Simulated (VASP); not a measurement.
Method: revPBE GGA, VASP's PBE PAW potentials (set 64) (plane waves; VASP). For the first row: Numerical set-up: 520 eV cut-off, 10×10×10 Γ-centred mesh, first-order Methfessel-Paxton smearing of 0.10 eV, potentials Sr_sv.

```
system    energy (eV/atom)
--------  ----------------
Sr (fcc)           -1.4774
Sr atom            -0.0342
```

The atom is in a large box without symmetry, in its closed-shell ground state with no net spin; no zero-point energy is added.

Task: From the energies in the table, work out the cohesive energy per atom of Sr.

Result: The references average (1×(-0.0342))/1 = -0.0342 eV, so the cohesive energy is -0.0342 − (-1.4774) = 1.443 eV/atom. Measured: 1.730 eV/atom at 0 K (as given by Daniel Mejia-Rodriguez et al., Physical Review B (2018), arXiv:1807.09216; static lattice: zero-point vibration energy added).

The compound is Sr in the fcc structure.
